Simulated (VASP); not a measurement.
# Rb2Sr2C3O9 (I2_13) in VASP: electric field gradients with r2SCAN

Aim: the electric field gradients of Rb2Sr2C3O9 with r2SCAN.

All numbers are computed with VASP 6.6.1; they aren't measurements. Logs are shortened: lines on timing, memory, paths and dates and some standing lists are left out, and cuts for length are marked.

## (1) The cell of the first run

Symmetry: I2_13, No. 199, cubic system. The conventional cell has a = 9.945 Å, b = 9.945 Å, c = 9.945 Å, α = 90.00°, β = 90.00°, γ = 90.00°. Within 4.1 Å of Rb (site symmetry 3) lie 12 O at 2.90 to 3.88 Å and 6 C at 3.21 to 4.00 Å and 1 Sr at 3.84 Å and 3 Rb at 3.90 Å. Within 3.4 Å of Sr (site symmetry 3) lie 9 O at 2.61 to 2.89 Å and 3 C at 3.16 Å. C (site symmetry 2) has 3 O at 1.30 to 1.32 Å within 1.7 Å. O (site symmetry 2) has 1 C at 1.32 Å within 1.8 Å. O (site symmetry 1) has 1 C at 1.30 Å within 1.7 Å.

## (2) Electric field gradients, r2SCAN

Contents of POSCAR:

```
Rb2Sr2C3O9
1.0
   -4.9722780000      4.9722780000      4.9722780000
    4.9722780000     -4.9722780000      4.9722780000
    4.9722780000      4.9722780000     -4.9722780000
Rb Sr C O
4 4 6 18
Direct
    0.8695690000      0.8695690000      0.8695690000
    0.5000000000      0.0000000000      0.6304310000
    0.6304310000      0.5000000000      0.0000000000
    0.0000000000      0.6304310000      0.5000000000
    0.4237720000      0.4237720000      0.4237720000
    0.5000000000      0.0000000000      0.0762280000
    0.0762280000      0.5000000000      0.0000000000
    0.0000000000      0.0762280000      0.5000000000
    0.5835130000      0.7500000000      0.3335130000
    0.9164870000      0.2500000000      0.1664870000
    0.3335130000      0.5835130000      0.7500000000
    0.7500000000      0.3335130000      0.5835130000
    0.2500000000      0.1664870000      0.9164870000
    0.1664870000      0.9164870000      0.2500000000
    0.7158310000      0.7500000000      0.4658310000
    0.7841690000      0.2500000000      0.0341690000
    0.4658310000      0.7158310000      0.7500000000
    0.7500000000      0.4658310000      0.7158310000
    0.2500000000      0.0341690000      0.7841690000
    0.0341690000      0.7841690000      0.2500000000
    0.4105590000      0.6707520000      0.3010490000
    0.8697030000      0.1095100000      0.1989510000
    0.0894410000      0.3904900000      0.2601930000
    0.6302970000      0.8292480000      0.2398070000
    0.3010490000      0.4105590000      0.6707520000
    0.6707520000      0.3010490000      0.4105590000
    0.2398070000      0.6302970000      0.8292480000
    0.1095100000      0.1989510000      0.8697030000
    0.1989510000      0.8697030000      0.1095100000
    0.3904900000      0.2601930000      0.0894410000
    0.2601930000      0.0894410000      0.3904900000
    0.8292480000      0.2398070000      0.6302970000
```

Contents of INCAR.step1:

```
SYSTEM = Rb2Sr2C3O9
PREC = Accurate ; ENCUT = 520
ISMEAR = -1 ; SIGMA = 0.02
LREAL = Auto ; LASPH = .True.
NELM = 100 ; NBANDS = 126
GGA = PE ; ALGO = Normal
EDIFF = 1E-4 ; LWAVE = .True.
LCHARG = .False.
```

Contents of INCAR.step2:

```
SYSTEM = Rb2Sr2C3O9
PREC = Accurate ; ENCUT = 520
EDIFF = 1E-8 ; ISMEAR = -1
SIGMA = 0.02 ; LREAL = Auto
LASPH = .True. ; NELM = 100
ALGO = Normal ; ISIF = 2
LWAVE = .False. ; LCHARG = .False.
METAGGA = R2SCAN ; LMIXTAU = .True.
LEFG = .True. ; NBANDS = 126
ISTART = 1
```

Contents of KPOINTS:

```
regular mesh
0
Gamma
  3 3 3
  0 0 0
```

Potentials or basis: VASP PAW PBE potentials, release 64 (Rb_sv, Sr_sv, C, O).

The run is started by

```sh
> cat potpaw_PBE.64/Rb_sv/POTCAR potpaw_PBE.64/Sr_sv/POTCAR potpaw_PBE.64/C/POTCAR potpaw_PBE.64/O/POTCAR > POTCAR
> cp INCAR.step1 INCAR
> mpirun -np 1 vasp_std > vasp.out
> cp INCAR.step2 INCAR
> mpirun -np 1 vasp_std > vasp.out
```

OUTCAR:

```text
SYSTEM = Rb2Sr2C3O9
   PREC = Accurate
   ENCUT = 520
   EDIFF = 1E-8
   ISMEAR = -1
   LREAL = Auto
   LASPH = .True.
   NELM = 100
   ISIF = 2
   METAGGA = R2SCAN
   ISTART = 1

 ion  position               nearest neighbor table
   1  0.870  0.870  0.870-  28 2.90  22 2.90  29 2.90  18 2.92  15 2.92  17 2.92  10 3.21  14 3.21
                            13 3.21  16 3.53  19 3.53  20 3.53   5 3.84  23 3.88  31 3.88  30 3.88
   2  0.500  0.000  0.630-  21 2.90  31 2.90  32 2.90  16 2.92  19 2.92  17 2.92   9 3.21  14 3.21
                            12 3.21  18 3.53  15 3.53  20 3.53   6 3.84  26 3.88  24 3.88  29 3.88
   3  0.630  0.500  0.000-  30 2.90  25 2.90  24 2.90  20 2.92  18 2.92  16 2.92  11 3.21  13 3.21
                             9 3.21  15 3.53  19 3.53  17 3.53   7 3.84  21 3.88  27 3.88  28 3.88
   4  0.000  0.630  0.500-  26 2.90  27 2.90  23 2.90  15 2.92  20 2.92  19 2.92  12 3.21  10 3.21
                            11 3.21  18 3.53  16 3.53  17 3.53   8 3.84  25 3.88  32 3.88  22 3.88
   5  0.424  0.424  0.424-  23 2.61  30 2.61  31 2.61  26 2.69  21 2.69  25 2.69  15 2.89  17 2.89
                            18 2.89   9 3.16  12 3.16  11 3.16   1 3.84   6 4.28   7 4.28   8 4.28
   6  0.500  0.000  0.076-  24 2.61  26 2.61  29 2.61  27 2.69  22 2.69  30 2.69  16 2.89  17 2.89
                            19 2.89  13 3.16  11 3.16  10 3.16   2 3.84   5 4.28   8 4.28   7 4.28
   7  0.076  0.500  0.000-  21 2.61  28 2.61  27 2.61  23 2.69  29 2.69  32 2.69  16 2.89  18 2.89
                            20 2.89  10 3.16  12 3.16  14 3.16   3 3.84   5 4.28   6 4.28   8 4.28
   8  0.000  0.076  0.500-  22 2.61  25 2.61  32 2.61  28 2.69  31 2.69  24 2.69  15 2.89  19 2.89
                            20 2.89  14 3.16   9 3.16  13 3.16   4 3.84   5 4.28   7 4.28   6 4.28
   9  0.584  0.750  0.334-  21 1.30  24 1.30  15 1.32   5 3.16   8 3.16   2 3.21   3 3.21
[... 9 lines left out ...]
  19  0.250  0.034  0.784-  13 1.32   8 2.89   6 2.89   4 2.92   2 2.92   1 3.53   3 3.53
  20  0.034  0.784  0.250-  14 1.32   8 2.89   7 2.89   4 2.92   3 2.92   2 3.53   1 3.53
  21  0.411  0.671  0.301-   9 1.30   7 2.61   5 2.69   2 2.90   3 3.88
  22  0.870  0.110  0.199-  10 1.30   8 2.61   6 2.69   1 2.90   4 3.88
  23  0.089  0.390  0.260-  10 1.30   5 2.61   7 2.69   4 2.90   1 3.88
  24  0.630  0.829  0.240-   9 1.30   6 2.61   8 2.69   3 2.90   2 3.88
  25  0.301  0.411  0.671-  11 1.30   8 2.61   5 2.69   3 2.90   4 3.88
  26  0.671  0.301  0.411-  12 1.30   6 2.61   5 2.69   4 2.90   2 3.88
  27  0.240  0.630  0.829-  11 1.30   7 2.61   6 2.69   4 2.90   3 3.88
  28  0.110  0.199  0.870-  13 1.30   7 2.61   8 2.69   1 2.90   3 3.88
  29  0.199  0.870  0.110-  14 1.30   6 2.61   7 2.69   1 2.90   2 3.88
  30  0.390  0.260  0.089-  13 1.30   5 2.61   6 2.69   3 2.90   1 3.88
  31  0.260  0.089  0.390-  14 1.30   5 2.61   8 2.69   2 2.90   1 3.88
  32  0.829  0.240  0.630-  12 1.30   8 2.61   7 2.69   2 2.90   4 3.88

  LATTYP: Found a body centered cubic cell.
 ALAT       =     9.9445560000

  Lattice vectors:

[... 709 lines left out ...]
  in kB      -30.7434554    -30.7434554    -30.7434554     -0.0000000      0.0000000      0.0000000
  external PRESSURE =     -30.7434554 kB  Pullay stress =       0.0000000 kB

 VOLUME and BASIS-vectors are now :
 -----------------------------------------------------------------------------
  energy-cutoff  :      520.00
  volume of cell :      491.73
      direct lattice vectors                 reciprocal lattice vectors
    -4.972278000  4.972278000  4.972278000     0.000000000  0.100557531  0.100557531
     4.972278000 -4.972278000  4.972278000     0.100557531  0.000000000  0.100557531
     4.972278000  4.972278000 -4.972278000     0.100557531  0.100557531  0.000000000

 POSITION                                       TOTAL-FORCE (eV/Angst)
 -----------------------------------------------------------------------------------
      4.32374      4.32374      4.32374         0.015384      0.015384      0.015384
      0.64854      5.62082     -0.64854        -0.015384     -0.015384      0.015384
     -0.64854      0.64854      5.62082         0.015384     -0.015384     -0.015384
      5.62082     -0.64854      0.64854        -0.015384      0.015384     -0.015384
      2.10711      2.10711      2.10711        -0.047156     -0.047156     -0.047156
     -2.10711      2.86517      2.10711         0.047156      0.047156     -0.047156
[... 24 lines left out ...]
      1.09260      2.79065     -0.20315        -0.309168     -0.224254     -0.204085
      0.20315      6.06488      2.18163         0.204085     -0.309168      0.224254
 -----------------------------------------------------------------------------------
    total drift:                                0.000005      0.000005      0.000005

  FREE ENERGIE OF THE ION-ELECTRON SYSTEM (eV)
  ---------------------------------------------------
  free  energy   TOTEN  =      -354.3154855227 eV

  energy  without entropy=     -354.3154855227  energy(sigma->0) =     -354.31548552

 Electric field gradients (V/A^2)
---------------------------------------------------------------------
 ion       V_xx      V_yy      V_zz      V_xy      V_xz      V_yz
---------------------------------------------------------------------
   1      -0.000    -0.000    -0.000    -6.526    -6.526    -6.526
   2      -0.000     0.000     0.000    -6.526     6.526     6.526
   3       0.000    -0.000     0.000     6.526     6.526    -6.526
   4       0.000     0.000    -0.000     6.526    -6.526     6.526
   5      -0.000    -0.000     0.000    23.197    23.197    23.197
   6      -0.000     0.000     0.000    23.197   -23.197   -23.197
[... 24 lines left out ...]
  31      59.175     4.759   -63.934    15.070    97.337    27.546
  32     -63.935    59.175     4.759   -97.339    27.546   -15.075
---------------------------------------------------------------------

 Electric field gradients after diagonalization (V/A^2)
 (convention: |V_zz| > |V_xx| > |V_yy|)
----------------------------------------------------------------------
 ion       V_xx      V_yy      V_zz     asymmetry (V_yy - V_xx)/ V_zz
----------------------------------------------------------------------
   1       6.526     6.526   -13.051       0.000
   2       6.526     6.526   -13.051       0.000
   3       6.526     6.526   -13.051       0.000
   4       6.526     6.526   -13.051       0.000
   5     -23.197   -23.197    46.394       0.000
   6     -23.197   -23.197    46.394       0.000
[... 24 lines left out ...]
  31     118.995     0.887  -119.883       0.985
  32     118.999     0.886  -119.884       0.985
----------------------------------------------------------------------

           NMR quadrupolar parameters

 Cq : quadrupolar parameter    Cq=e*Q*V_zz/h
 eta: asymmetry parameters     (V_yy - V_xx)/ V_zz
 Q  : nuclear electric quadrupole moment in mb (millibarn)
----------------------------------------------------------------------
 ion       Cq(MHz)       eta       Q (mb)
----------------------------------------------------------------------
   1      -0.032       0.000       1.000
   2      -0.032       0.000       1.000
   3      -0.032       0.000       1.000
   4      -0.032       0.000       1.000
   5       0.112       0.000       1.000
   6       0.112       0.000       1.000
[... 24 lines left out ...]
  31      -0.290       0.985       1.000
  32      -0.290       0.985       1.000
----------------------------------------------------------------------
```

Wall time 33 min (1 thread of Intel Xeon Platinum 8259CL at 2.50GHz (Skylake/Cascade Lake), shared host); peak memory 0.76 GiB.

Results:

```
Free energy                             : -354.3155 eV
Pressure                                : -3.1 GPa
Largest force                           : 0.451 eV/Å
Band gap on the k mesh                  : 5.24 eV (least direct gap 5.28 eV)
Largest electric field gradient by atom : Rb -13.1; Sr +46.4; C +39.0; O +119.2, -119.9 (each value once) V/Å²
```

Forces on the atoms (eV/Å):
```
Rb   0.015  0.015  0.015
Rb  -0.015 -0.015  0.015
Rb   0.015 -0.015 -0.015
Rb  -0.015  0.015 -0.015
Sr  -0.047 -0.047 -0.047
Sr   0.047  0.047 -0.047
Sr  -0.047  0.047  0.047
Sr   0.047 -0.047  0.047
C    0.000  0.188  0.000
C    0.000 -0.188  0.000
C    0.000  0.000  0.188
C    0.188  0.000  0.000
C   -0.188  0.000  0.000
C    0.000  0.000 -0.188
O    0.000 -0.451  0.000
O    0.000  0.451  0.000
O    0.000  0.000 -0.451
O   -0.451  0.000  0.000
O    0.451  0.000  0.000
O    0.000  0.000  0.451
O   -0.224  0.204  0.309
O    0.224 -0.204  0.309
O   -0.224 -0.204 -0.309
O    0.224  0.204 -0.309
O    0.309 -0.224  0.204
O    0.204  0.309 -0.224
O   -0.309  0.224  0.204
O   -0.204  0.309  0.224
O    0.309  0.224 -0.204
O   -0.204 -0.309 -0.224
O   -0.309 -0.224 -0.204
O    0.204 -0.309  0.224
```

Levels at points of the mesh, in eV from the valence-band top:
| k point | band 100 | band 101 | band 102 | band 103 | band 104 | band 105 | band 106 | band 107 | band 108 | band 109 |
| --- | --- | --- | --- | --- | --- | --- | --- | --- | --- | --- |
| (0.00, 0.00, 0.00) | -0.18 | -0.18 | -0.04 | -0.04 | -0.04 | 5.24 | 6.06 | 6.06 | 6.06 | 6.32 |

Electric field gradients, principal values (V/Å²):
```csv
atom,least,middle,greatest (by size)
1 Rb,6.526,6.526,-13.051
2 Rb,6.526,6.526,-13.051
3 Rb,6.526,6.526,-13.051
4 Rb,6.526,6.526,-13.051
5 Sr,-23.197,-23.197,46.394
6 Sr,-23.197,-23.197,46.394
7 Sr,-23.197,-23.197,46.394
8 Sr,-23.197,-23.197,46.394
9 C,-17.685,-21.365,39.050
10 C,-17.685,-21.365,39.050
11 C,-17.685,-21.365,39.050
12 C,-17.685,-21.365,39.050
13 C,-17.685,-21.365,39.050
14 C,-17.685,-21.365,39.050
15 O,-4.538,-114.668,119.207
16 O,-4.535,-114.671,119.206
17 O,-4.538,-114.668,119.207
18 O,-4.538,-114.668,119.207
19 O,-4.535,-114.671,119.206
20 O,-4.535,-114.671,119.206
21 O,0.886,118.997,-119.884
22 O,0.888,118.997,-119.885
23 O,0.887,118.995,-119.883
24 O,0.886,118.999,-119.884
25 O,0.886,118.997,-119.884
26 O,0.886,118.997,-119.884
27 O,0.886,118.999,-119.884
28 O,0.888,118.997,-119.885
29 O,0.888,118.997,-119.885
30 O,0.887,118.995,-119.883
31 O,0.887,118.995,-119.883
32 O,0.886,118.999,-119.884
```

Caveat: the cell stands under tension; without QUAD_EFG the Cq values of the log hold for a quadrupole moment of 1 mb, not for the nuclei; the PAW data sets were made with another functional, which shifts forces and pressure a little; an odd mesh through Γ misses points on the zone boundary, where band edges can lie.
